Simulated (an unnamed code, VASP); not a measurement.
# NaRh2O4 (Pnma) in two plane-wave programs, part 2 of 2

One calculation is typed for both programs; each brings its own data sets. How far apart do they land? The structure shown is the start of the unnamed-code relaxation below; VASP solves that cell, so the two are compared at the walk's first step.

VASP 6.6.1 and the unnamed code.

So far: Set-up; the unnamed code: relaxation, LDA.

### 3. VASP: single point, LDA, start cell

Level of this step: LDA, zero-moment start; plane waves and PAW (Na_pv, Rh_pv, O) (VASP).

The same cell, functional (in two slightly different forms), mesh and smearing now go to VASP, with its own data sets.

Lines of VASP's logs that name or quote its potential files are left out.

INCAR reads:

```
SYSTEM = NaRh2O4
PREC = Accurate
ENCUT = 520
EDIFF = 1E-06
NELM = 200
ISMEAR = -1
SIGMA = 0.05
LREAL = .FALSE.
ALGO = Normal
GGA = PW92
NBANDS = 144
ISPIN = 2
MAGMOM = 0 0 0 0 0 0 0 0 0 0 0 0 0 0 0 0 0 0 0 0 0 0 0 0 0 0 0 0
LASPH = .TRUE.
LMAXMIX = 4
LORBIT = 11
LWAVE = .FALSE.
LCHARG = .FALSE.
ISIF = 2
GGA_COMPAT = .FALSE.
KPAR = 4
```

POSCAR reads:

```
NaRh2O4
1.0
    8.9873290000      0.0000000000      0.0000000000
    0.0000000000      3.0557520000      0.0000000000
    0.0000000000      0.0000000000     10.6737440000
Na Rh O
4 8 16
Direct
    0.2377236885      0.7500000000      0.8439174670
    0.7622763671      0.2500000000      0.1560825330
    0.7377236885      0.7500000000      0.6560825330
    0.2622763671      0.2500000000      0.3439174670
    0.5871717281      0.7500000000      0.3974353329
    0.4128283275      0.2500000000      0.6025646671
    0.0871717281      0.7500000000      0.1025646671
    0.9128283275      0.2500000000      0.8974353329
    0.5562272172      0.7500000000      0.8827293403
    0.4437728384      0.2500000000      0.1172706597
    0.0562272172      0.7500000000      0.6172706597
    0.9437728384      0.2500000000      0.3827293403
    0.8028447606      0.7500000000      0.3367648456
    0.1971552950      0.2500000000      0.6632351544
    0.3028447606      0.7500000000      0.1632351544
    0.6971552949      0.2500000000      0.8367648456
    0.8826219392      0.7500000000      0.0213449938
    0.1173781164      0.2500000000      0.9786550062
    0.3826219392      0.7500000000      0.4786550062
    0.6173781164      0.2500000000      0.5213449938
    0.4682338880      0.7500000000      0.7116615313
    0.5317661676      0.2500000000      0.2883384687
    0.9682338880      0.7500000000      0.7883384687
    0.0317661677      0.2500000000      0.2116615313
    0.5831711513      0.7500000000      0.0705326079
    0.4168289043      0.2500000000      0.9294673921
    0.0831711513      0.7500000000      0.4294673921
    0.9168289043      0.2500000000      0.5705326079
```

KPOINTS reads:

```
Automatic mesh
0
Gamma
5 13 4
0 0 0
```

PAW data sets: Na_pv, Rh_pv and O (LDA family, release 64).

On the command line:

```
mpirun -np 4 vasp_std
```

Numbers of over 12 decimals in the logs are rounded to 6 here.

What it wrote:

```text
[banner, memory and clock lines left out]
running    4 mpi-ranks, on    1 nodes
 distrk:  each k-point on    1 cores,    4 groups
 distr:  one band on    1 cores,    1 groups

 POSCAR found type information on POSCAR NaRhO
 POSCAR found :  3 types and      28 ions
|                                                                             |
|               ----> ADVICE to this user running VASP <----                  |
|                                                                             |
|     You have a (more or less) 'large supercell' and for larger cells it     |
|     might be more efficient to use real-space projection operators.         |
|     Therefore, try LREAL= Auto in the INCAR file.                           |
|     Mind: For very accurate calculation, you might also keep the            |
|     reciprocal projection scheme (i.e. LREAL=.FALSE.).                      |
|                                                                             |

|                                                                             |
|               ----> ADVICE to this user running VASP <----                  |
|                                                                             |
|     You enforced a specific xc type in the INCAR file but a different       |
|     [... a line on the potential file left out ...]
|     I HOPE YOU KNOW WHAT YOU ARE DOING!                                     |
|                                                                             |

 LDA part: xc-table for (Slater(with rela. corr.)+PW92), standard interpolation
 POSCAR, INCAR and KPOINTS ok, starting setup
 FFT: planning ... GRIDC
 FFT: planning ... GRID_SOFT
 FFT: planning ... GRID
 WAVECAR not read
 entering main loop
       N       E                     dE             d eps       ncg     rms          rms(c)
DAV:   1     0.355176365608E+04    0.35518E+04   -0.13325E+05 36328   0.201E+03
DAV:   2     0.247068272011E+03   -0.33047E+04   -0.31872E+04 37288   0.604E+02
DAV:   3    -0.193267177982E+03   -0.44034E+03   -0.39829E+03 39568   0.211E+02
DAV:   4    -0.230548374188E+03   -0.37281E+02   -0.35368E+02 41256   0.611E+01
DAV:   5    -0.231830334597E+03   -0.12820E+01   -0.12706E+01 41704   0.115E+01    0.764E+01
DAV:   6    -0.207753573979E+03    0.24077E+02   -0.20772E+02 41616   0.582E+01    0.405E+01
DAV:   7    -0.199497799994E+03    0.82558E+01   -0.57765E+01 38088   0.432E+01    0.261E+01
DAV:   8    -0.199734643621E+03   -0.23684E+00   -0.14781E+01 38168   0.170E+01    0.136E+01
DAV:   9    -0.198635263764E+03    0.10994E+01   -0.51176E+00 38192   0.142E+01    0.826E+00
DAV:  10    -0.197975070723E+03    0.66019E+00   -0.11746E+00 38184   0.608E+00    0.217E+00
DAV:  11    -0.197964187418E+03    0.10883E-01   -0.20967E-01 39840   0.150E+00    0.135E+00
DAV:  12    -0.197954717153E+03    0.94703E-02   -0.32715E-02 40496   0.701E-01    0.674E-01
DAV:  13    -0.197951502712E+03    0.32144E-02   -0.16226E-02 40696   0.539E-01    0.143E-01
DAV:  14    -0.197951565577E+03   -0.62865E-04   -0.26171E-03 38320   0.183E-01    0.790E-02
DAV:  15    -0.197951516827E+03    0.48750E-04   -0.24043E-04 49800   0.602E-02    0.563E-02
DAV:  16    -0.197951460108E+03    0.56720E-04   -0.20941E-04 39240   0.484E-02    0.119E-02
DAV:  17    -0.197951460216E+03   -0.10860E-06   -0.16495E-05 40264   0.152E-02    0.488E-03
DAV:  18    -0.197951460157E+03    0.59092E-07   -0.11256E-06 21184   0.473E-03
   1 F= -.19795146E+03 E0= -.19787203E+03  d E =-.158868E+00  mag=     0.0000
```

OUTCAR, selected parts (step 3):

```text
ion  position               nearest neighbor table
   1  0.238  0.750  0.844-  18 2.36  18 2.36   9 2.89  11 2.92   7 3.07
   2  0.762  0.250  0.156-  17 2.36  17 2.36  10 2.89  12 2.92   8 3.07
   3  0.738  0.750  0.656-  20 2.36  20 2.36  11 2.89   9 2.92   5 3.07
   4  0.262  0.250  0.344-  19 2.36  19 2.36  12 2.89  10 2.92   6 3.07
   5  0.587  0.750  0.397-  22 1.98  22 1.98  19 2.03  20 2.04  20 2.04  13 2.04   3 3.07   6 3.10
                             6 3.10
   6  0.413  0.250  0.603-  21 1.98  21 1.98  20 2.03  19 2.04  19 2.04  14 2.04   4 3.07   5 3.10
                             5 3.10
   7  0.087  0.750  0.103-  24 1.98  24 1.98  17 2.03  18 2.04  18 2.04  15 2.04   1 3.07   8 3.10
                             8 3.10
   8  0.913  0.250  0.897-  23 1.98  23 1.98  18 2.03  17 2.04  17 2.04  16 2.04   2 3.07   7 3.10
                             7 3.10
   9  0.556  0.750  0.883-  21 1.99  25 2.02  26 2.04  26 2.04  16 2.04  16 2.04   1 2.89   3 2.92
                            10 3.10  10 3.10
  10  0.444  0.250  0.117-  22 1.99  26 2.02  25 2.04  25 2.04  15 2.04  15 2.04   2 2.89   4 2.92
                             9 3.10   9 3.10
  11  0.056  0.750  0.617-  23 1.99  27 2.02  28 2.04  28 2.04  14 2.04  14 2.04   3 2.89   1 2.92
                            12 3.10  12 3.10
  12  0.944  0.250  0.383-  24 1.99  28 2.02  27 2.04  27 2.04  13 2.04  13 2.04   4 2.89   2 2.92
                            11 3.10  11 3.10
  13  0.803  0.750  0.337-   5 2.04  12 2.04  12 2.04
  14  0.197  0.250  0.663-   6 2.04  11 2.04  11 2.04
  15  0.303  0.750  0.163-   7 2.04  10 2.04  10 2.04
  16  0.697  0.250  0.837-   8 2.04   9 2.04   9 2.04
  17  0.883  0.750  0.021-   7 2.03   8 2.04   8 2.04   2 2.36   2 2.36
  18  0.117  0.250  0.979-   8 2.03   7 2.04   7 2.04   1 2.36   1 2.36
  19  0.383  0.750  0.479-   5 2.03   6 2.04   6 2.04   4 2.36   4 2.36
  20  0.617  0.250  0.521-   6 2.03   5 2.04   5 2.04   3 2.36   3 2.36
  21  0.468  0.750  0.712-   6 1.98   6 1.98   9 1.99
  22  0.532  0.250  0.288-   5 1.98   5 1.98  10 1.99
  23  0.968  0.750  0.788-   8 1.98   8 1.98  11 1.99
  24  0.032  0.250  0.212-   7 1.98   7 1.98  12 1.99
  25  0.583  0.750  0.071-   9 2.02  10 2.04  10 2.04
  26  0.417  0.250  0.929-  10 2.02   9 2.04   9 2.04
  27  0.083  0.750  0.429-  11 2.02  12 2.04  12 2.04
  28  0.917  0.250  0.571-  12 2.02  11 2.04  11 2.04

  LATTYP: Found a simple orthorhombic cell.
 ALAT       =     3.0557520000
 B/A-ratio  =     2.9411185855
 C/A-ratio  =     3.4930007409

 Subroutine GETGRP returns: Found  8 space group operations
 (whereof  2 operations were pure point group operations)

The static configuration has the point symmetry S_2 .
 The point group associated with its full space group is D_2h.

 Found     63 irreducible k-points:

   k-points           NKPTS =     63   k-points in BZ     NKDIM =     63   number of bands    NBANDS=    144

   dimension x,y,z NGX =    70 NGY =   24 NGZ =   80
   dimension x,y,z NGXF=   140 NGYF=   48 NGZF=  160

   ENCUT  =  520.0 eV  38.22 Ry    6.18 a.u.  16.71  5.68 19.85*2*pi/ulx,y,z

   NELECT =     244.0000    total number of electrons

 k-points in reciprocal lattice and weights: Automatic mesh
   0.00000000  0.00000000  0.00000000       0.004
   0.20000000  0.00000000  0.00000000       0.008
   0.40000000  0.00000000  0.00000000       0.008
   0.00000000  0.07692308  0.00000000       0.008
   0.20000000  0.07692308  0.00000000       0.015
   0.40000000  0.07692308  0.00000000       0.015
   0.00000000  0.15384615  0.00000000       0.008
   0.20000000  0.15384615  0.00000000       0.015
   0.40000000  0.15384615  0.00000000       0.015
[...]
126       7.8090      0.00000
    ...

 k-point     6 :       0.4000    0.0769    0.0000
  band No.  band energies     occupation
    ...
    117       5.3040      1.00000
    118       5.4134      1.00000
    119       5.6873      0.99967
    120       5.7051      0.99953
    121       6.0623      0.62516
    122       6.0935      0.47212
    123       6.2832      0.01973
    124       6.3294      0.00792
    125       7.1792      0.00000
    126       7.5167      0.00000
    ...

 spin component 2
 k-point     1 :       0.0000    0.0000    0.0000
  band No.  band energies     occupation
    ...
    117       5.2035      1.00000
    118       5.5111      0.99999
    119       5.6233      0.99991
    120       5.7777      0.99798
    121       5.9789      0.89847
    122       6.0992      0.44388
    123       6.2232      0.06261
    124       6.3815      0.00281
    125       6.7128      0.00000
    126       7.8872      0.00000
    ...

 k-point     2 :       0.2000    0.0000    0.0000
  band No.  band energies     occupation
    ...
    117       5.2528      1.00000
    118       5.4415      1.00000
    119       5.6444      0.99986
    120       5.7511      0.99881
    121       6.0246      0.78023
    122       6.0999      0.44032
    123       6.2539      0.03493
    124       6.3748      0.00321
    125       6.8232      0.00000
    126       7.7867      0.00000
    ...

 k-point     3 :       0.4000    0.0000    0.0000
  band No.  band energies     occupation
    ...
    117       5.2589      1.00000
    118       5.2808      1.00000
    119       5.6823      0.99970
    120       5.7161      0.99941
    121       6.0803      0.53782
    122       6.1000      0.43983
    123       6.3101      0.01162
    124       6.3522      0.00503
    125       7.1147      0.00000
    126       7.4748      0.00000
    ...

 k-point     4 :       0.0000    0.0769    0.0000
  band No.  band energies     occupation
    ...
    117       5.2374      1.00000
    118       5.5955      0.99995
    119       5.6288      0.99990
    120       5.7778      0.99798
    121       5.9520      0.93814
    122       6.1255      0.32029
    123       6.1985      0.09875
    124       6.3663      0.00381
    125       6.8063      0.00000
    126       7.8741      0.00000
    ...

 k-point     5 :       0.2000    0.0769    0.0000
  band No.  band energies     occupation
    ...
    117       5.2450      1.00000
    118       5.5426      0.99998
    119       5.6525      0.99983
    120       5.7332      0.99917
    121       6.0040      0.84267
    122       6.1148      0.36871
    123       6.2276      0.05770
    124       6.3574      0.00455
    125       6.9085      0.00000
    126       7.8090      0.00000
    ...

  Total      -17.4937821    -17.0559644    -14.5365487      0.0000000      0.0000000      0.0000000
  in kB      -95.6156027    -93.2226269    -79.4522795      0.0000000      0.0000000      0.0000000
  external PRESSURE =     -89.4301697 kB  Pullay stress =       0.0000000 kB

  energy-cutoff  :      520.00
  volume of cell :      293.13
      direct lattice vectors                 reciprocal lattice vectors
     8.987329000  0.000000000  0.000000000     0.111267764  0.000000000  0.000000000
     0.000000000  3.055752000  0.000000000     0.000000000  0.327251688  0.000000000
     0.000000000  0.000000000 10.673744000     0.000000000  0.000000000  0.093687838

 POSITION                                       TOTAL-FORCE (eV/Angst)
 -----------------------------------------------------------------------------------
      2.13650      2.29181      9.00776        -0.006237      0.000000     -0.013155
      6.85083      0.76394      1.66599         0.006237      0.000000      0.013155
      6.63017      2.29181      7.00286        -0.006237      0.000000      0.013155
      2.35716      0.76394      3.67089         0.006237      0.000000     -0.013155
      5.27711      2.29181      4.24212        -0.014340      0.000000     -0.078153
      3.71022      0.76394      6.43162         0.014340      0.000000      0.078153
      0.78344      2.29181      1.09475        -0.014340      0.000000      0.078153
      8.20389      0.76394      9.57899         0.014340      0.000000     -0.078153
      4.99900      2.29181      9.42203         0.066183      0.000000     -0.084357
      3.98833      0.76394      1.25172        -0.066183      0.000000      0.084357
      0.50533      2.29181      6.58859         0.066183      0.000000      0.084357
      8.48200      0.76394      4.08515        -0.066183      0.000000     -0.084357
      7.21543      2.29181      3.59454         0.169063      0.000000      0.409331
      1.77190      0.76394      7.07920        -0.169063      0.000000     -0.409331
      2.72177      2.29181      1.74233         0.169063      0.000000     -0.409331
      6.26556      0.76394      8.93141        -0.169063      0.000000      0.409331
      7.93241      2.29181      0.22783         0.457920      0.000000     -0.324977
      1.05492      0.76394     10.44591        -0.457920      0.000000      0.324977
      3.43875      2.29181      5.10904         0.457920      0.000000      0.324977
      5.54858      0.76394      5.56470        -0.457920      0.000000     -0.324977
      4.20817      2.29181      7.59609        -0.092606      0.000000     -0.064981
      4.77916      0.76394      3.07765         0.092606      0.000000      0.064981
      8.70184      2.29181      8.41452        -0.092606      0.000000      0.064981
      0.28549      0.76394      2.25922         0.092606      0.000000     -0.064981
      5.24115      2.29181      0.75285        -0.509789      0.000000     -0.253173
      3.74618      0.76394      9.92090         0.509789      0.000000      0.253173
      0.74749      2.29181      4.58402        -0.509789      0.000000      0.253173
      8.23984      0.76394      6.08972         0.509789      0.000000     -0.253173
 -----------------------------------------------------------------------------------
    total drift:                               -0.000296     -0.000090     -0.001018

  FREE ENERGIE OF THE ION-ELECTRON SYSTEM (eV)
  ---------------------------------------------------
  free  energy   TOTEN  =      -197.9514601572 eV

  energy  without entropy=     -197.7925921514  energy(sigma->0) =     -197.87202615

 total charge
# of ion       s       p       d       tot
------------------------------------------
    1        0.055   5.997   0.000   6.052
    2        0.055   5.997   0.000   6.052
    3        0.055   5.997   0.000   6.052
    4        0.055   5.997   0.000   6.052
    5        0.360   6.356   6.964  13.679
    6        0.360   6.356   6.964  13.679
    7        0.360   6.356   6.964  13.679
    8        0.360   6.356   6.964  13.679
    9        0.355   6.346   6.968  13.669
   10        0.355   6.346   6.968  13.669
   11        0.355   6.346   6.968  13.669
   12        0.355   6.346   6.968  13.669
   13        1.546   3.378   0.000   4.924
   14        1.546   3.378   0.000   4.924
   15        1.546   3.378   0.000   4.924
   16        1.546   3.378   0.000   4.924
   17        1.555   3.388   0.000   4.943
   18        1.555   3.388   0.000   4.943
   19        1.555   3.388   0.000   4.943
   20        1.555   3.388   0.000   4.943
   21        1.545   3.413   0.000   4.959
   22        1.545   3.413   0.000   4.959
   23        1.545   3.413   0.000   4.959
   24        1.545   3.413   0.000   4.959
   25        1.555   3.382   0.000   4.937
   26        1.555   3.382   0.000   4.937
   27        1.555   3.382   0.000   4.937
   28        1.555   3.382   0.000   4.937
--------------------------------------------------
tot         27.885 129.039  55.725 212.648

 magnetization (x)
# of ion       s       p       d       tot
------------------------------------------
    1        0.000   0.000   0.000   0.000
    2        0.000   0.000   0.000   0.000
    3        0.000   0.000   0.000   0.000
    4        0.000   0.000   0.000   0.000
    5        0.000   0.000   0.000   0.000
    6        0.000   0.000   0.000   0.000
    7        0.000   0.000   0.000   0.000
    8        0.000   0.000   0.000   0.000
    9        0.000   0.000   0.000   0.000
   10        0.000   0.000   0.000   0.000
   11        0.000   0.000   0.000   0.000
   12        0.000   0.000   0.000   0.000
   13        0.000   0.000   0.000   0.000
   14        0.000   0.000   0.000   0.000
   15        0.000   0.000   0.000   0.000
   16        0.000   0.000   0.000   0.000
   17       -0.000   0.000   0.000   0.000
   18       -0.000   0.000   0.000   0.000
   19       -0.000   0.000   0.000   0.000
   20       -0.000   0.000   0.000   0.000
   21        0.000   0.000   0.000   0.000
   22        0.000   0.000   0.000   0.000
   23        0.000   0.000   0.000   0.000
   24        0.000   0.000   0.000   0.000
   25       -0.000   0.000   0.000   0.000
   26       -0.000   0.000   0.000   0.000
   27       -0.000   0.000   0.000   0.000
   28       -0.000   0.000   0.000   0.000
--------------------------------------------------
tot          0.000   0.000   0.000   0.000

[... 1 further part left out ...]
```

This run allows spin, but its moments start at zero, where symmetry between the spins tends to hold them, although Rh can carry a moment.

### 4. Comparison

Known differences besides the potentials themselves: the data sets hold 268 valence electrons in the unnamed code (on its default PAW (the set named soft_2) files) and 244 in VASP; the cutoff is 420 eV in the unnamed code and 520 eV in VASP; VASP's log shows a relativistic correction to its local exchange, the unnamed code's none. Total energies have different zeros and are not compared.

Forces on 10 of the 28 atoms, those with the largest forces and the largest differences (eV/Å; atoms numbered as in POSCAR):

| atom | unnamed code x, y, z | VASP x, y, z |
| --- | --- | --- |
| Rh6 | 0.042, 0.000, 0.064 | 0.014, 0.000, 0.078 |
| Rh7 | -0.042, 0.000, 0.064 | -0.014, 0.000, 0.078 |
| Rh8 | 0.042, 0.000, -0.064 | 0.014, 0.000, -0.078 |
| O18 | -0.481, 0.000, 0.336 | -0.458, 0.000, 0.325 |
| O19 | 0.481, 0.000, 0.336 | 0.458, 0.000, 0.325 |
| O20 | -0.481, 0.000, -0.336 | -0.458, 0.000, -0.325 |
| O25 | -0.535, 0.000, -0.265 | -0.510, 0.000, -0.253 |
| O26 | 0.535, 0.000, 0.265 | 0.510, 0.000, 0.253 |
| O27 | -0.535, 0.000, 0.265 | -0.510, 0.000, 0.253 |
| O28 | 0.535, 0.000, -0.265 | 0.510, 0.000, -0.253 |

The forces differ by 13 meV/Å r.m.s., which is 6.3 % of the r.m.s. force of 0.203 eV/Å (both taken over all components). Moments aren't recorded for both runs of this pair, so they may hold unlike magnetic states.

### 5. What came out

```json
{
 "r.m.s. force difference (single point, LDA, start cell)": "6.3 % of the r.m.s. force"
}
```

What this shows: The r.m.s. force difference is 6.3 % of the r.m.s. force (single point, LDA, start cell), beyond the 3 % picked in this series as the mark of a large difference. The data sets hold unlike numbers of valence electrons (268 in the unnamed code and 244 in VASP), so part of the differences may come from the potentials. What causes the difference of the single point, LDA, start cell pair stays open here. How closely two codes agree says nothing of how well the functional describes the real material.

[Lines on the potential files, build, host, timing and source positions are cut from VASP's logs without a mark.]

[Logs are printed without paths, hosts, clocks, repeated set-up lines and the standing remarks that a program may print on its own settings, such as how far it seeks lower states.]

[Hosts, paths, dates, database ids (printed as entryN), source tags and the programs' standing remarks are cut or masked in the printed files.]

[VASP runs that did not converge can be left out without a line of their own.]
